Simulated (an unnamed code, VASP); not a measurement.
# Al2SiO5 (Andalusite) in two plane-wave programs, part 2 of 2

One calculation is typed for both programs; each brings its own data sets. How far apart do they land? Of the first pair: The structure shown is the start of the unnamed-code relaxation below; VASP solves that cell, so the two are compared at the walk's first step.

VASP 6.6.1 and the unnamed code.

So far. Step 3 (VASP: single point, LDA, start cell, pair 1): The run ends at a pressure of -5.05 GPa, with forces up to 7.7 eV/Å.

### Step 6. VASP: single point, LDA, relaxed cell, pair 2

Level of this step: LDA; plane waves and PAW (Si, Al, O) (VASP).

The same cell, functional (in two slightly different forms) and mesh now go to VASP, with its own data sets.

File INCAR:

```
SYSTEM = Al2SiO5
PREC = Accurate
ENCUT = 600
EDIFF = 1E-06
NELM = 120
ISMEAR = 0
SIGMA = 0.01
LREAL = Auto
ALGO = Normal
GGA = PW92
NBANDS = 104
LORBIT = 11
LWAVE = .FALSE.
LCHARG = .FALSE.
ISIF = 2
LASPH = .TRUE.
GGA_COMPAT = .FALSE.
EFERMI = MIDGAP
KPAR = 4
```

File POSCAR:

```
Al2SiO5
1.0
    7.7178542332      0.0000000000      0.0000000000
    0.0000000000      7.8411818672      0.0000000000
    0.0000000000      0.0000000000      5.5312973224
Si Al O
4 8 20
Direct
    0.2546645339      0.7500954047      0.5000000000
    0.7453354661      0.2499045953      0.5000000000
    0.7546645339      0.7499045953      0.0000000000
    0.2453354661      0.2500954047      0.0000000000
    0.6303499563      0.8617324110      0.5000000000
    0.3696500437      0.1382675890      0.5000000000
    0.1303499563      0.6382675890      0.0000000000
    0.8696500437      0.3617324110      0.0000000000
    0.5000000000      0.5000000000      0.7423965911
    0.0000000000      0.0000000000      0.7576034089
    0.5000000000      0.5000000000      0.2576034089
    0.0000000000      0.0000000000      0.2423965911
    0.7283607262      0.3685624928      0.7403848365
    0.2716392738      0.6314375072      0.7403848365
    0.2283607262      0.1314375072      0.7596151635
    0.7716392738      0.8685624928      0.7596151635
    0.2716392738      0.6314375072      0.2596151635
    0.7283607262      0.3685624928      0.2596151635
    0.7716392738      0.8685624928      0.2403848365
    0.2283607262      0.1314375072      0.2403848365
    0.3972756686      0.9005554250      0.5000000000
    0.6027243314      0.0994445750      0.5000000000
    0.8972756686      0.5994445750      0.0000000000
    0.1027243314      0.4005554250      0.0000000000
    0.4253240467      0.3613439481      0.0000000000
    0.5746759533      0.6386560519      0.0000000000
    0.9253240467      0.1386560519      0.5000000000
    0.0746759533      0.8613439481      0.5000000000
    0.4231082735      0.3622006771      0.5000000000
    0.5768917265      0.6377993229      0.5000000000
    0.9231082735      0.1377993229      0.0000000000
    0.0768917265      0.8622006771      0.0000000000
```

File KPOINTS:

```
Automatic mesh
0
Gamma
3 2 3
0 0 0
```

PAW data sets: Si, Al and O (LDA family, release 64).

Run with:

```
> mpirun -np 4 vasp_std
```

Numbers of over 12 decimals in the logs are rounded to 6 here.

Log:

```text
[banner, memory and clock lines left out]
running    4 mpi-ranks, on    1 nodes
[...]
[... a notice as in an earlier step ...]

 LDA part: xc-table for (Slater(with rela. corr.)+PW92), standard interpolation
 POSCAR, INCAR and KPOINTS ok, starting setup
[...]
entering main loop
       N       E                     dE             d eps       ncg     rms          rms(c)
DAV:   1     0.977613761894E+03    0.97761E+03   -0.91336E+04  1664   0.162E+03
DAV:   2    -0.228761191676E+03   -0.12064E+04   -0.11720E+04  2040   0.342E+02
DAV:   3    -0.302453467632E+03   -0.73692E+02   -0.73311E+02  1984   0.881E+01
DAV:   4    -0.303534534534E+03   -0.10811E+01   -0.10775E+01  2008   0.115E+01
[...]
DAV:  14    -0.270381961482E+03   -0.10552E-04   -0.28250E-05  1904   0.196E-02    0.163E-02
DAV:  15    -0.270381960341E+03    0.11404E-05   -0.21666E-05  1992   0.165E-02    0.547E-03
DAV:  16    -0.270381960530E+03   -0.18893E-06   -0.22654E-06  1344   0.708E-03
   1 F= -.27038196E+03 E0= -.27038196E+03  d E =0.000000E+00
```

OUTCAR, selected parts (step 6):

```text
  Total        0.2299728      0.6940937      0.7582152      0.0000000      0.0000000      0.0000000
  in kB        1.1007329      3.3221833      3.6290917      0.0000000      0.0000000      0.0000000
  external PRESSURE =       2.6840026 kB  Pullay stress =       0.0000000 kB

 POSITION                                       TOTAL-FORCE (eV/Angst)
 -----------------------------------------------------------------------------------
      1.96546      5.88163      2.76565        -0.006011     -0.020243      0.000000
      5.75239      1.95955      2.76565         0.006011      0.020243      0.000000
      5.82439      5.88014      0.00000        -0.006011      0.020243      0.000000
      1.89346      1.96104      0.00000         0.006011     -0.020243      0.000000
      4.86495      6.75700      2.76565         0.010104      0.035929      0.000000
      2.85291      1.08418      2.76565        -0.010104     -0.035929      0.000000
      1.00602      5.00477      0.00000         0.010104     -0.035929      0.000000
      6.71183      2.83641      0.00000        -0.010104      0.035929      0.000000
      3.85893      3.92059      4.10642         0.000000     -0.000000      0.058651
      0.00000      0.00000      4.19053         0.000000     -0.000000     -0.058651
      3.85893      3.92059      1.42488         0.000000     -0.000000     -0.058651
      0.00000      0.00000      1.34077         0.000000     -0.000000      0.058651
      5.62138      2.88997      4.09529        -0.021897      0.036121      0.030721
      2.09647      4.95122      4.09529         0.021897     -0.036121      0.030721
[...]
-----------------------------------------------------------------------------------
    total drift:                               -0.000000      0.000000      0.000000

  FREE ENERGIE OF THE ION-ELECTRON SYSTEM (eV)
  ---------------------------------------------------
  free  energy   TOTEN  =      -270.3819605301 eV

  energy  without entropy=     -270.3819605301  energy(sigma->0) =     -270.38196053

[... 1 part as in an earlier step ...]

[... 2 further parts left out ...]
[key lines of the parts left out:]
E-fermi :   6.0770
```

The run ends at a pressure of 0.27 GPa, with forces up to 0.059 eV/Å.

### Step 7. Side by side

What differs besides the data sets and the points named for the pairs above, as far as they apply: the cutoff is 420 eV in the unnamed code and 600 eV in VASP (PREC = Accurate, projectors in real space); the unnamed code's pressure holds a Pulay correction, VASP's none. Total energies have different zeros and are not compared.

Both answers:

| quantity | unnamed code | VASP | difference |
| --- | --- | --- | --- |
| pressure (GPa) | -0.02 | 0.27 | -0.28 |
| gap on the k mesh (eV) | 4.974 | 4.976 | -0.003 |

Forces on 7 of the 32 atoms, those with the largest forces and the largest differences (eV/Å; atoms numbered as in POSCAR):

| atom | unnamed code x, y, z | VASP x, y, z |
| --- | --- | --- |
| Al9 | 0.000, 0.000, -0.001 | 0.000, 0.000, 0.059 |
| Al10 | 0.000, 0.000, 0.001 | 0.000, 0.000, -0.059 |
| Al11 | 0.000, 0.000, 0.001 | 0.000, 0.000, -0.059 |
| Al12 | 0.000, 0.000, -0.001 | 0.000, 0.000, 0.059 |
| O14 | -0.001, 0.002, -0.001 | 0.022, -0.036, 0.031 |
| O15 | 0.001, 0.002, 0.001 | -0.022, -0.036, -0.031 |
| O16 | -0.001, -0.002, 0.001 | 0.022, 0.036, -0.031 |

The forces differ by 26 meV/Å r.m.s., where the r.m.s. force is 0.001 eV/Å in the unnamed code and 0.025 eV/Å in VASP: the atoms lie near their places of rest in the unnamed code, so a percentage would say little (all taken over all components). A gap on the mesh is an upper bound, since the band edges may lie between its points.

### Step 8. The unnamed code: relaxation, PBEsol

The two programs are compared at the cell with which this relaxation starts, whose forces are those of its first step. The cell compared in this pair holds 340.85 Å³, against 334.74 Å³ for the pair before.

The structure compared here is the start of the unnamed-code relaxation; VASP solves that cell, so the two are compared at the walk's first step.

File input.yaml:

```yaml
crystal:
  lattice:
    - [7.76, 0.0, 0.0]
    - [0.0, 7.9, 0.0]
    - [0.0, 0.0, 5.56]
  atoms:
    - { symbol: Si, position: [0.22, 0.75, 0.5] }
    - { symbol: Si, position: [0.78, 0.25, 0.5] }
    - { symbol: Si, position: [0.72, 0.75, 0.0] }
    - { symbol: Si, position: [0.28, 0.25, 0.0] }
    - { symbol: Al, position: [0.64, 0.86, 0.5] }
    - { symbol: Al, position: [0.36, 0.14, 0.5] }
    - { symbol: Al, position: [0.14, 0.64, 0.0] }
    - { symbol: Al, position: [0.86, 0.36, 0.0] }
    - { symbol: Al, position: [0.5, 0.5, 0.75] }
    - { symbol: Al, position: [0.0, 0.0, 0.75] }
    - { symbol: Al, position: [0.5, 0.5, 0.25] }
    - { symbol: Al, position: [0.0, 0.0, 0.25] }
    - { symbol: O, position: [0.71, 0.36, 0.75] }
    - { symbol: O, position: [0.29, 0.64, 0.75] }
    - { symbol: O, position: [0.21, 0.14, 0.75] }
    - { symbol: O, position: [0.79, 0.86, 0.75] }
    - { symbol: O, position: [0.29, 0.64, 0.25] }
    - { symbol: O, position: [0.71, 0.36, 0.25] }
    - { symbol: O, position: [0.79, 0.86, 0.25] }
    - { symbol: O, position: [0.21, 0.14, 0.25] }
    - { symbol: O, position: [0.36, 0.9, 0.5] }
    - { symbol: O, position: [0.64, 0.1, 0.5] }
    - { symbol: O, position: [0.86, 0.6, 0.0] }
    - { symbol: O, position: [0.14, 0.4, 0.0] }
    - { symbol: O, position: [0.46, 0.33, 0.0] }
    - { symbol: O, position: [0.54, 0.67, 0.0] }
    - { symbol: O, position: [0.96, 0.17, 0.5] }
    - { symbol: O, position: [0.04, 0.83, 0.5] }
    - { symbol: O, position: [0.42, 0.36, 0.5] }
    - { symbol: O, position: [0.58, 0.64, 0.5] }
    - { symbol: O, position: [0.92, 0.14, 0.0] }
    - { symbol: O, position: [0.08, 0.86, 0.0] }
kpoints:
  mp_grid: { grid: [3, 2, 3] }
scf:
  occupations: { method: fixed }
hamiltonian:
  xc: pbesol
relax:
  f_tol: 0.01
  max_steps: 90
  cell: {}
output:
  forces: true
```

Run with:

```
> dft run input.yaml --threads 4 --pin off --max-ram 24576MiB --backend cpu --events-out ev --progress --plain --runs-dir out
```

Log:

```text
[...]
Crystal: 32 atoms, lattice volume = 340.850 Å³
Basis set: ecut = 420 eV, 6673 PW (Γ), exchange–correlation on 108×108×80 points (8 copies of the dense FFT grid, shifted against one another)
Bands: 112, of which v1, the nominal top of the filled ones, is band 80 counted from 1 (79 counted from 0)
Symmetry: 8 space group operations
[...]
k-points: 8 of 18
[...]
- { symbol: O, position: [0.729167, 0.367503, 0.260044] }
    - { symbol: O, position: [0.770833, 0.867503, 0.239956] }
    - { symbol: O, position: [0.229167, 0.132497, 0.239956] }
[...]
- { symbol: O, position: [0.423288, 0.362495, 0.5] }
    - { symbol: O, position: [0.576712, 0.637505, 0.5] }
    - { symbol: O, position: [0.923288, 0.137505, -2.113433991186586e-19] }
    - { symbol: O, position: [0.076712, 0.862495, 1.8224568456369973e-19] }
[key lines of the parts left out:]
SCF converged after 6 iterations
Free energy (F): -17944.247540 eV
Fermi energy:    4.911524 eV
P = ⅓ Tr σ = 0.0064 GPa (0.064 kbar)
```

Run time: 44 s. Hardware: 4 threads of Arm Neoverse V2, shared host; peak memory 1.2 GiB.

### Step 9. VASP: single point, PBEsol, start cell

The same cell, functional and mesh now go to VASP, with its own data sets.

Edit INCAR of step 6 so:

```diff
@@ -2,3 +2,3 @@
 PREC = Accurate
-ENCUT = 600
+ENCUT = 520
 EDIFF = 1E-06
@@ -9,3 +9,3 @@
 ALGO = Normal
-GGA = PW92
+GGA = PS
 NBANDS = 104
```

File POSCAR:

```
Al2SiO5
1.0
    7.7600000000      0.0000000000      0.0000000000
    0.0000000000      7.9000000000      0.0000000000
    0.0000000000      0.0000000000      5.5600000000
Si Al O
4 8 20
Direct
    0.2200000000      0.7500000000      0.5000000000
    0.7800000000      0.2500000000      0.5000000000
    0.7200000000      0.7500000000      0.0000000000
    0.2800000000      0.2500000000      0.0000000000
    0.6400000000      0.8600000000      0.5000000000
    0.3600000000      0.1400000000      0.5000000000
    0.1400000000      0.6400000000      0.0000000000
    0.8600000000      0.3600000000      0.0000000000
    0.5000000000      0.5000000000      0.7500000000
    0.0000000000      0.0000000000      0.7500000000
    0.5000000000      0.5000000000      0.2500000000
    0.0000000000      0.0000000000      0.2500000000
    0.7100000000      0.3600000000      0.7500000000
    0.2900000000      0.6400000000      0.7500000000
    0.2100000000      0.1400000000      0.7500000000
    0.7900000000      0.8600000000      0.7500000000
    0.2900000000      0.6400000000      0.2500000000
    0.7100000000      0.3600000000      0.2500000000
    0.7900000000      0.8600000000      0.2500000000
    0.2100000000      0.1400000000      0.2500000000
    0.3600000000      0.9000000000      0.5000000000
    0.6400000000      0.1000000000      0.5000000000
    0.8600000000      0.6000000000      0.0000000000
    0.1400000000      0.4000000000      0.0000000000
    0.4600000000      0.3300000000      0.0000000000
    0.5400000000      0.6700000000      0.0000000000
    0.9600000000      0.1700000000      0.5000000000
    0.0400000000      0.8300000000      0.5000000000
    0.4200000000      0.3600000000      0.5000000000
    0.5800000000      0.6400000000      0.5000000000
    0.9200000000      0.1400000000      0.0000000000
    0.0800000000      0.8600000000      0.0000000000
```

KPOINTS is that of step 6.

Potentials, in the order of the species: Si, Al and O (PBE family, release 64).

Run with:

```
> mpirun -np 4 vasp_std
```

Log:

```text
[banner, memory and clock lines left out]
running    4 mpi-ranks, on    1 nodes
[...]
[... a notice as in an earlier step ...]

 LDA part: xc-table for (Slater+PW92), standard interpolation
 POSCAR, INCAR and KPOINTS ok, starting setup
[...]
entering main loop
       N       E                     dE             d eps       ncg     rms          rms(c)
DAV:   1     0.917486789495E+03    0.91749E+03   -0.83704E+04  1664   0.144E+03
DAV:   2    -0.205336326623E+03   -0.11228E+04   -0.10846E+04  2056   0.321E+02
DAV:   3    -0.277127960252E+03   -0.71792E+02   -0.71307E+02  1976   0.851E+01
DAV:   4    -0.278180329597E+03   -0.10524E+01   -0.10488E+01  1984   0.111E+01
[...]
DAV:  15    -0.247983343144E+03   -0.96770E-05   -0.31461E-05  2008   0.203E-02    0.114E-02
DAV:  16    -0.247983347094E+03   -0.39500E-05   -0.48983E-06  1760   0.709E-03    0.494E-03
DAV:  17    -0.247983347535E+03   -0.44149E-06   -0.19722E-06  1480   0.559E-03
   1 F= -.24798335E+03 E0= -.24798335E+03  d E =0.000000E+00
```

Hardware: 4 MPI ranks of AMD EPYC 9R45 (Zen 5), shared host.

From OUTCAR (step 9):

```text
  Total       12.7957741    -13.4055535      1.6184486      0.0000000      0.0000000      0.0000000
  in kB       60.1469407    -63.0132279      7.6075689      0.0000000      0.0000000      0.0000000
  external PRESSURE =       1.5804272 kB  Pullay stress =       0.0000000 kB

 POSITION                                       TOTAL-FORCE (eV/Angst)
 -----------------------------------------------------------------------------------
      1.70720      5.92500      2.78000         7.118023     -3.306156      0.000000
      6.05280      1.97500      2.78000        -7.118023      3.306156      0.000000
      5.58720      5.92500      0.00000         7.118023      3.306156      0.000000
      2.17280      1.97500      0.00000        -7.118023     -3.306156      0.000000
      4.96640      6.79400      2.78000        -0.544688      0.435645      0.000000
      2.79360      1.10600      2.78000         0.544688     -0.435645      0.000000
      1.08640      5.05600      0.00000        -0.544688     -0.435645      0.000000
      6.67360      2.84400      0.00000         0.544688      0.435645      0.000000
      3.88000      3.95000      4.17000         0.000000      0.000000     -2.586127
      0.00000      0.00000      4.17000         0.000000      0.000000      2.586127
      3.88000      3.95000      1.39000         0.000000      0.000000      2.586127
      0.00000      0.00000      1.39000         0.000000      0.000000     -2.586127
      5.50960      2.84400      4.17000         2.261710     -0.013982     -1.635229
      2.25040      5.05600      4.17000        -2.261710      0.013982     -1.635229
[...]
-----------------------------------------------------------------------------------
    total drift:                                0.000000      0.000000     -0.000000

  FREE ENERGIE OF THE ION-ELECTRON SYSTEM (eV)
  ---------------------------------------------------
  free  energy   TOTEN  =      -247.9833475353 eV

  energy  without entropy=     -247.9833475353  energy(sigma->0) =     -247.98334754

[... 2 parts as in an earlier step ...]

[... 1 further part left out ...]
[key lines of the parts left out:]
E-fermi :   5.7817
```

The run ends at a pressure of 0.16 GPa, with forces up to 7.8 eV/Å.

### Step 10. Differences

What differs besides the data sets and the points named for the pairs above, as far as they apply: the unnamed code makes its cores anew for this functional, VASP keeps those of its PBE data sets. Total energies have different zeros and are not compared.

Forces on 7 of the 32 atoms, those with the largest forces and the largest differences (eV/Å; atoms numbered as in POSCAR):

| atom | unnamed code x, y, z | VASP x, y, z |
| --- | --- | --- |
| Si1 | 7.088, -3.184, 0.000 | 7.118, -3.306, 0.000 |
| Si2 | -7.088, 3.184, 0.000 | -7.118, 3.306, 0.000 |
| Si3 | 7.088, 3.184, 0.000 | 7.118, 3.306, 0.000 |
| Si4 | -7.088, -3.184, 0.000 | -7.118, -3.306, 0.000 |
| O21 | 2.798, 2.295, 0.000 | 2.905, 2.402, 0.000 |
| O22 | -2.798, -2.295, 0.000 | -2.905, -2.402, 0.000 |
| O23 | 2.798, -2.295, 0.000 | 2.905, -2.402, 0.000 |

The forces differ by 52 meV/Å r.m.s., which is 2.4 % of the r.m.s. force of 2.132 eV/Å (both taken over all components).

### Step 11. What came out

| Property | Result |
| --- | --- |
| r.m.s. force difference (single point, LDA, start cell, pair 1) | 1.9 % of the r.m.s. force |
| r.m.s. force difference (single point, LDA, relaxed cell, pair 2) | 26 meV/Å |
| r.m.s. force difference (single point, PBEsol, start cell) | 2.4 % of the r.m.s. force |

In words: The r.m.s. force difference is 26 meV/Å (single point, LDA, relaxed cell, pair 2), beyond the 12 meV/Å picked in this series as the mark of a large difference. What causes the difference of the single point, LDA, relaxed cell, pair 2 pair stays open here. 1 further pair of this series is not shown here. Such differences can come from data sets, numerical settings and the points named under the comparisons, not from the functional's error against experiment.

[Lines on the potential files, build, host, timing and source positions are cut from VASP's logs without a mark.]

[Logs are printed without paths, hosts, clocks, repeated set-up lines and the standing remarks that a program may print on its own settings, such as how far it seeks lower states.]

[Hosts, paths, dates, database ids (printed as entryN), source tags and the programs' standing remarks are cut or masked in the printed files.]

[VASP runs that did not converge can be left out without a line of their own.]
